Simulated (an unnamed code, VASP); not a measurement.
**AlCo in two plane-wave programs**

Wanted: the spread between two codes on one cell, functional and k mesh. The cell is taken from a series of runs on this material, whose earlier steps may have relaxed, scaled, displaced or heated it; both programs get it as it stands.

Program: the unnamed code. Level of theory: plane waves, with VASP 6.6.1 beside it; PBEsol. Results are calculated unless marked as measured.

### Step 1. The structure

It takes space group Cmmm (No. 65, orthorhombic). The conventional cell has a = 3.982 Å, b = 4.151 Å, c = 2.786 Å, α = 90.00°, β = 90.00°, γ = 90.00°. Nearest to Al lie 8 Co at 2.43 to 2.50 Å. Nearest to Co lie 8 Al at 2.43 to 2.50 Å. Farther neighbours are not listed.

### Step 2. VASP: zone-centre phonons, PBEsol

Second derivatives magnify differences that forces hide, and they need a tight electronic threshold.

Lines of VASP's logs that name or quote its potential files are left out.

INCAR reads:

```
SYSTEM = AlCo
PREC = Accurate
ENCUT = 600
EDIFF = 1E-08
NELM = 120
ISMEAR = 1
SIGMA = 0.2
LREAL = .FALSE.
ALGO = Normal
GGA = PS
NBANDS = 12
LASPH = .TRUE.
LORBIT = 11
LWAVE = .FALSE.
LCHARG = .FALSE.
ISIF = 2
IBRION = 8
GGA_COMPAT = .FALSE.
KPAR = 2
```

POSCAR reads:

```
AlCo
1.0
    2.8753164623      0.0597808223      0.0000000000
    0.0597808223      2.8753164623      0.0000000000
    0.0000000000      0.0000000000      2.7863023983
Al Co
1 1
Direct
    0.0000000000      0.0000000000      0.0000000000
    0.5000000000      0.5000000000      0.5000000000
```

KPOINTS reads:

```
Automatic mesh
0
Gamma
16 16 16
0 0 0
```

The projector-augmented-wave data sets are Al and Co (PBE family, release 64).

Launch:

```bash
$ mpirun -np 2 vasp_std
```

Numbers of over 12 decimals in the logs are rounded to 6 here.

The log of the run:

```text
[banner, memory and clock lines left out]
running    2 mpi-ranks, on    1 nodes
 distrk:  each k-point on    1 cores,    2 groups
 distr:  one band on    1 cores,    1 groups

 POSCAR found type information on POSCAR AlCo
 POSCAR found :  2 types and       2 ions
|                                                                             |
|               ----> ADVICE to this user running VASP <----                  |
|                                                                             |
|     You enforced a specific xc type in the INCAR file but a different       |
|     [... a line on the potential file left out ...]
|     I HOPE YOU KNOW WHAT YOU ARE DOING!                                     |
|                                                                             |

 LDA part: xc-table for (Slater+PW92), standard interpolation
 POSCAR, INCAR and KPOINTS ok, starting setup
 FFT: planning ... GRIDC
 FFT: planning ... GRID_SOFT
 FFT: planning ... GRID
 WAVECAR not read
 entering main loop
       N       E                     dE             d eps       ncg     rms          rms(c)
DAV:   1     0.393410137185E+02    0.39341E+02   -0.58373E+03 15880   0.118E+03
DAV:   2    -0.131731452838E+02   -0.52514E+02   -0.48379E+02 16280   0.192E+02
DAV:   3    -0.149196846786E+02   -0.17465E+01   -0.17302E+01 19036   0.412E+01
DAV:   4    -0.149471035309E+02   -0.27419E-01   -0.27409E-01 18024   0.462E+00
DAV:   5    -0.149480106431E+02   -0.90711E-03   -0.90709E-03 19336   0.925E-01    0.134E+01
DAV:   6    -0.180503686928E+02   -0.31024E+01   -0.70044E+01 17596   0.113E+02    0.186E+01
DAV:   7    -0.130907846067E+02    0.49596E+01   -0.32432E+01 17764   0.721E+01    0.191E+00
DAV:   8    -0.130616187974E+02    0.29166E-01   -0.21508E-01 17220   0.375E+00    0.118E+00
DAV:   9    -0.130474283117E+02    0.14190E-01   -0.22367E-02 21072   0.187E+00    0.326E-01
DAV:  10    -0.130468763557E+02    0.55196E-03   -0.49601E-04 18128   0.175E-01    0.138E-01
DAV:  11    -0.130468557668E+02    0.20589E-04   -0.22970E-05 19540   0.434E-02    0.133E-02
DAV:  12    -0.130468551147E+02    0.65208E-06   -0.16140E-06 21148   0.123E-02    0.552E-03
DAV:  13    -0.130468550300E+02    0.84736E-07   -0.18220E-07 19080   0.335E-03    0.113E-03
DAV:  14    -0.130468550647E+02   -0.34700E-07   -0.54253E-09 11136   0.678E-04    0.331E-04
DAV:  15    -0.130468550734E+02   -0.87157E-08   -0.88576E-10  9156   0.285E-04
   1 F= -.13046855E+02 E0= -.13046855E+02  d E =-.101363E-05
 Linear response reoptimize wavefunctions to high precision
DAV:   1    -0.130468550764E+02   -0.30351E-08   -0.28176E-10 10248   0.181E-04
DAV:   2    -0.130468550764E+02   -0.52296E-11   -0.49204E-11  8864   0.737E-05
 Linear response DOF=           4
 Linear response progress:
  Degree of freedom:   1/  4
       N       E                     dE             d eps       ncg     rms          rms(c)
RMM:   1    -0.618218839910E-02   -0.61822E-02    0.23083E-03 63417   0.640E-01
RMM:   2    -0.586491771370E-02    0.31727E-03   -0.10791E-04 42041   0.231E-01    0.612E-02
RMM:   3    -0.584949408001E-02    0.15424E-04   -0.12467E-04 45537   0.859E-02    0.296E-02
RMM:   4    -0.592820390944E-02   -0.78710E-04   -0.46348E-05 45532   0.502E-02    0.612E-03
RMM:   5    -0.593461251262E-02   -0.64086E-05   -0.29033E-06 46811   0.126E-02    0.209E-03
RMM:   6    -0.593607866277E-02   -0.14662E-05   -0.15496E-07 46596   0.317E-03    0.956E-04
RMM:   7    -0.593603647757E-02    0.42185E-07   -0.27184E-08 43895   0.158E-03    0.695E-04
RMM:   8    -0.593588274386E-02    0.15373E-06   -0.40498E-09 49484   0.551E-04    0.292E-04
RMM:   9    -0.593621689830E-02   -0.33415E-06   -0.10712E-09 49614   0.167E-04    0.662E-05
RMM:  10    -0.593620966895E-02    0.72294E-08   -0.59268E-12 49560   0.624E-05    0.148E-05
 first order change of Fermi-energy   0.11491E-03
 force on displaced ion       1 direction 1 :  -7.273   1.374   0.000
 Linear response progress:
  Degree of freedom:   2/  4
       N       E                     dE             d eps       ncg     rms          rms(c)
RMM:   1    -0.560490347060E-02   -0.56049E-02    0.30859E-04 35210   0.587E-01
RMM:   2    -0.533272866602E-02    0.27217E-03   -0.14216E-04 23872   0.206E-01    0.555E-02
RMM:   3    -0.532830714250E-02    0.44215E-05   -0.90120E-05 25535   0.733E-02    0.281E-02
RMM:   4    -0.540168103831E-02   -0.73374E-04   -0.36211E-05 25522   0.446E-02    0.563E-03
RMM:   5    -0.540798371076E-02   -0.63027E-05   -0.20490E-06 26244   0.110E-02    0.212E-03
RMM:   6    -0.540957517742E-02   -0.15915E-05    0.35016E-08 26437   0.256E-03    0.642E-04
RMM:   7    -0.540952217451E-02    0.53003E-07   -0.17262E-08 25046   0.111E-03    0.522E-04
RMM:   8    -0.540942529979E-02    0.96875E-07   -0.43932E-09 27397   0.412E-04    0.282E-04
RMM:   9    -0.540972380368E-02   -0.29850E-06    0.40459E-10 27634   0.121E-04    0.652E-06
RMM:  10    -0.540969499118E-02    0.28813E-07    0.21747E-10 28074   0.404E-05    0.148E-05
RMM:  11    -0.540971079751E-02   -0.15806E-07    0.12991E-11 27707   0.151E-05    0.232E-06
RMM:  12    -0.540970644338E-02    0.43541E-08    0.15978E-11 27599   0.678E-06    0.360E-07
 first order change of Fermi-energy   0.11489E-03
 force on displaced ion       1 direction 3 :   0.000   0.000  -7.311
 Linear response progress:
  Degree of freedom:   3/  4
       N       E                     dE             d eps       ncg     rms          rms(c)
RMM:   1    -0.168133765999E+00   -0.16813E+00   -0.10594E-01 42072   0.258E+00
RMM:   2    -0.167743818296E+00    0.38995E-03   -0.25870E-03 42224   0.535E-01    0.164E-01
RMM:   3    -0.167695024971E+00    0.48793E-04   -0.17374E-04 44351   0.109E-01    0.978E-02
RMM:   4    -0.168064030739E+00   -0.36901E-03   -0.20193E-04 47155   0.108E-01    0.727E-03
RMM:   5    -0.168031914358E+00    0.32116E-04   -0.50889E-06 48859   0.228E-02    0.480E-03
RMM:   6    -0.168010964557E+00    0.20950E-04   -0.34115E-07 43783   0.701E-03    0.342E-03
RMM:   7    -0.167988608310E+00    0.22356E-04   -0.11987E-07 41643   0.501E-03    0.331E-04
RMM:   8    -0.167983939247E+00    0.46691E-05   -0.21386E-08 50756   0.129E-03    0.848E-05
RMM:   9    -0.167983630978E+00    0.30827E-06   -0.21071E-09 52267   0.305E-04    0.328E-05
RMM:  10    -0.167983827782E+00   -0.19680E-06   -0.32558E-10 52558   0.857E-05    0.185E-05
RMM:  11    -0.167983797533E+00    0.30249E-07   -0.28580E-10 51400   0.376E-05    0.257E-06
RMM:  12    -0.167983805379E+00   -0.78453E-08   -0.27150E-10 53210   0.190E-05    0.739E-07
 first order change of Fermi-energy  -0.62631E-03
 force on displaced ion       2 direction 1 :  -7.281   1.372   0.000
 Linear response progress:
  Degree of freedom:   4/  4
       N       E                     dE             d eps       ncg     rms          rms(c)
RMM:   1    -0.167042462557E+00   -0.16704E+00   -0.10402E-01 23674   0.259E+00
RMM:   2    -0.166940309855E+00    0.10215E-03   -0.26470E-03 23651   0.526E-01    0.167E-01
RMM:   3    -0.166816553348E+00    0.12376E-03   -0.17208E-04 24855   0.111E-01    0.100E-01
RMM:   4    -0.167131905908E+00   -0.31535E-03   -0.24726E-04 26253   0.120E-01    0.825E-03
RMM:   5    -0.167111466421E+00    0.20439E-04   -0.62393E-06 27065   0.267E-02    0.652E-03
RMM:   6    -0.167098018403E+00    0.13448E-04   -0.31566E-07 24704   0.624E-03    0.519E-03
RMM:   7    -0.167047050827E+00    0.50968E-04   -0.33075E-07 24393   0.640E-03    0.684E-04
RMM:   8    -0.167047105872E+00   -0.55045E-07   -0.35849E-08 27836   0.165E-03    0.393E-04
RMM:   9    -0.167050429659E+00   -0.33238E-05   -0.10787E-08 26423   0.912E-04    0.129E-04
RMM:  10    -0.167049087028E+00    0.13426E-05   -0.16208E-09 27831   0.301E-04    0.277E-05
RMM:  11    -0.167049190768E+00   -0.10374E-06   -0.14595E-10 29087   0.720E-05    0.131E-05
RMM:  12    -0.167049292583E+00   -0.10181E-06   -0.48955E-10 28376   0.397E-05    0.344E-06
RMM:  13    -0.167049282585E+00    0.99978E-08   -0.13691E-10 29041   0.178E-05    0.106E-06
 first order change of Fermi-energy   0.24877E-02
 force on displaced ion       2 direction 3 :  -0.000   0.000  -7.315
 Linear response finished
```

From OUTCAR (step 2):

```text
ion  position               nearest neighbor table
   1  0.000  0.000  0.000-   2 2.43   2 2.43   2 2.43   2 2.43   2 2.50   2 2.50   2 2.50   2 2.50

  LATTYP: Found a base centered orthorhombic cell.
 ALAT       =     3.9817686874
 B/A-ratio  =     1.0424649729
 C/A-ratio  =     0.6997650082

 Subroutine GETGRP returns: Found  8 space group operations
 (whereof  8 operations were pure point group operations)

The static configuration has the point symmetry D_2h.

 Found    657 irreducible k-points:

   k-points           NKPTS =    657   k-points in BZ     NKDIM =    657   number of bands    NBANDS=     12

   dimension x,y,z NGX =    24 NGY =   24 NGZ =   24
   dimension x,y,z NGXF=    48 NGYF=   48 NGZF=   48

   ENCUT  =  600.0 eV  44.10 Ry    6.64 a.u.   5.74  5.74  5.56*2*pi/ulx,y,z

   NELECT =      12.0000    total number of electrons

 k-points in reciprocal lattice and weights: Automatic mesh
   0.00000000  0.00000000  0.00000000       0.000
   0.06250000  0.00000000  0.00000000       0.001
   0.12500000  0.00000000  0.00000000       0.001
   0.18750000  0.00000000  0.00000000       0.001
   0.25000000  0.00000000  0.00000000       0.001
   0.31250000  0.00000000  0.00000000       0.001
   0.37500000  0.00000000  0.00000000       0.001
   0.43750000  0.00000000  0.00000000       0.001
   0.50000000  0.00000000  0.00000000       0.000
[...]
-0.43750000  0.43750000  0.50000000       0.000
   0.50000000  0.50000000  0.50000000       0.000

 average (electrostatic) potential at core
       1 -68.8796       2 -77.5513

  Total       -0.8477448     -0.8477448      0.0104898     -0.8561278      0.0000000      0.0000000
  in kB      -58.9880342    -58.9880342      0.7299073    -59.5713424      0.0000000      0.0000000
  external PRESSURE =     -39.0820537 kB  Pullay stress =       0.0000000 kB

  energy-cutoff  :      600.00
  volume of cell :       23.03
      direct lattice vectors                 reciprocal lattice vectors
     2.875316462  0.059780822  0.000000000     0.347938207 -0.007233998  0.000000000
     0.059780822  2.875316462  0.000000000    -0.007233998  0.347938207  0.000000000
     0.000000000  0.000000000  2.786302398     0.000000000  0.000000000  0.358898589

 POSITION                                       TOTAL-FORCE (eV/Angst)
 -----------------------------------------------------------------------------------
      0.00000      0.00000      0.00000         0.000000      0.000000      0.000000
      1.46755      1.46755      1.39315        -0.000000      0.000000      0.000000
 -----------------------------------------------------------------------------------
    total drift:                                0.000000     -0.000000     -0.000000

 Eigenvectors and eigenvalues of the dynamical matrix
 ----------------------------------------------------

   1 f  =   10.687161 THz    67.149410 2PiTHz  356.485305 cm-1    44.198525 meV
             X         Y         Z           dx          dy          dz
      0.000000  0.000000  0.000000     0.585583   -0.585583   -0.000000
      1.467549  1.467549  1.393151    -0.396350    0.396350   -0.000000

   2 f  =    9.826613 THz    61.742431 2PiTHz  327.780529 cm-1    40.639588 meV
             X         Y         Z           dx          dy          dz
      0.000000  0.000000  0.000000    -0.000000    0.000000    0.828154
      1.467549  1.467549  1.393151     0.000000   -0.000000   -0.560501

   3 f  =    8.828603 THz    55.471751 2PiTHz  294.490508 cm-1    36.512153 meV
             X         Y         Z           dx          dy          dz
      0.000000  0.000000  0.000000     0.585486    0.585486    0.000000
      1.467549  1.467549  1.393151    -0.396492   -0.396492    0.000000

   4 f/i=    0.001210 THz     0.007603 2PiTHz    0.040363 cm-1     0.005004 meV
             X         Y         Z           dx          dy          dz
      0.000000  0.000000  0.000000     0.000000   -0.000000    0.560501
      1.467549  1.467549  1.393151     0.000000   -0.000000    0.828154

   5 f/i=    0.001606 THz     0.010091 2PiTHz    0.053574 cm-1     0.006642 meV
             X         Y         Z           dx          dy          dz
      0.000000  0.000000  0.000000    -0.396350    0.396350    0.000000
      1.467549  1.467549  1.393151    -0.585583    0.585583    0.000000

   6 f/i=    0.003469 THz     0.021796 2PiTHz    0.115713 cm-1     0.014347 meV
             X         Y         Z           dx          dy          dz
      0.000000  0.000000  0.000000    -0.396492   -0.396492   -0.000000
      1.467549  1.467549  1.393151    -0.585486   -0.585486   -0.000000

 ELASTIC MODULI CONTR FROM IONIC RELAXATION (kBar)
 Direction    XX          YY          ZZ          XY          YZ          ZX
 --------------------------------------------------------------------------------
 XX           0.0000      0.0000      0.0000      0.0000      0.0000      0.0000
 YY           0.0000      0.0000      0.0000      0.0000      0.0000      0.0000
 ZZ           0.0000      0.0000      0.0000      0.0000      0.0000      0.0000
 XY           0.0000      0.0000      0.0000      0.0000      0.0000      0.0000
 YZ           0.0000      0.0000      0.0000      0.0000      0.0000      0.0000
 ZX           0.0000      0.0000      0.0000      0.0000      0.0000      0.0000
 --------------------------------------------------------------------------------
```

Energies printed during the response cycles are not total energies of the cell.

(Part 1 of 2 ends here.)

[Lines on the potential files, build, host, timing and source positions are cut from VASP's logs without a mark.]

[Logs are printed without paths, hosts, clocks, repeated set-up lines and the standing remarks that a program may print on its own settings, such as how far it seeks lower states.]

[Hosts, paths, dates, database ids (printed as entryN), source tags and the programs' standing remarks are cut or masked in the printed files.]

[VASP runs that did not converge can be left out without a line of their own.]
